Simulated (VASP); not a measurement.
Ca2As, 6 atoms in the cell. It takes space group I4/mmm (No. 139, tetragonal). The conventional cell has a = 4.630 Å, b = 4.630 Å, c = 15.560 Å, α = 90.00°, β = 90.00°, γ = 90.00°. Ca (site symmetry mmm) has 4 As at 3.13 Å and 8 Ca at 3.27 to 3.54 Å as nearest neighbours. Ca (site symmetry 4mm) is surrounded by 5 As at 3.00 to 3.32 Å. As (site symmetry 4mm) has 9 Ca at 3.00 to 3.32 Å as nearest neighbours. 

| Property | Result |
| --- | --- |
| Program | VASP 6.6.1 |
| Task | single point |
| Functional | PBE |
| Potentials or basis | VASP PAW PBE potentials, release 64 (Ca_sv, As) |
| Cutoff | 520 eV |
| k mesh | 6 × 6 × 6 |
| Occupations | gaussian, width 0.1 eV |
| Spin | no spin polarisation |
| Dipole correction | no |
| Further INCAR settings | ALGO = Fast; EDIFF = 1e-07; NBANDS = 34 |

Potentials or basis: VASP PAW PBE potentials, release 64 (Ca_sv, As).

Run with:

```bash
$ cat potpaw_PBE.64/Ca_sv/POTCAR potpaw_PBE.64/As/POTCAR > POTCAR
$ mpirun -np 1 vasp_std > vasp.out
```

Hardware: 1 thread of AMD EPYC 9R14 (Zen 4) (shared host).

Problem. How long does it take, and how much memory?

Solution. It took 13 min on 1 thread of AMD EPYC 9R14 (Zen 4), on a shared host, peak memory 0.6 GiB. Counts: scf iterations 25, k points 30.
